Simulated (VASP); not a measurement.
Write the native input for VASP 6.6.1 that does the following.

```yaml
Task: single point
Functional: PBE
Potentials_or_basis: VASP PAW PBE potentials, release 64 (Si)
Cutoff: 520 eV
k_mesh: 10 × 10 × 10
Occupations: gaussian, width 0.05 eV
Spin: no spin polarisation
Dipole_correction: no
Further_INCAR_settings: ALGO = Normal; EDIFF = 1e-07; NBANDS = 11
```

The structure of Si lies in POSCAR:

```
Si
1.0
    0.0000000000      2.7348812168      2.7348812168
    2.7348812168      0.0000000000      2.7348812168
    2.7348812168      2.7348812168      0.0000000000
Si
2
Direct
    0.5000000000      0.5000000000      0.5000000000
    0.7500000000      0.7500000000      0.7500000000
```

One way to write it, as run:

INCAR

```
SYSTEM = Si
PREC = Accurate
ENCUT = 520
EDIFF = 1E-7
ISMEAR = 0
SIGMA = 0.05
LREAL = .FALSE.
LASPH = .TRUE.
NELM = 60
ALGO = Normal
ISIF = 2
LWAVE = .FALSE.
LCHARG = .TRUE.
GGA = PE
LELF = .TRUE.
LVHAR = .TRUE.
NBANDS = 11
```

KPOINTS

```
Automatic mesh
0
G
  10 10 10
  0 0 0
```

Potentials or basis: VASP PAW PBE potentials, release 64 (Si).

Launch:

```sh
$ cat potpaw_PBE.64/Si/POTCAR > POTCAR
$ mpirun -np 1 vasp_std > vasp.out
```

Results of the run:

```
Pressure               : -0.1 GPa
Band gap on the k mesh : 0.62 eV, indirect (least direct gap 2.56 eV)
```

Run time: 16 s on 1 thread of Intel Xeon 6975P-C, with other jobs on the host, peak memory 0.16 GiB.
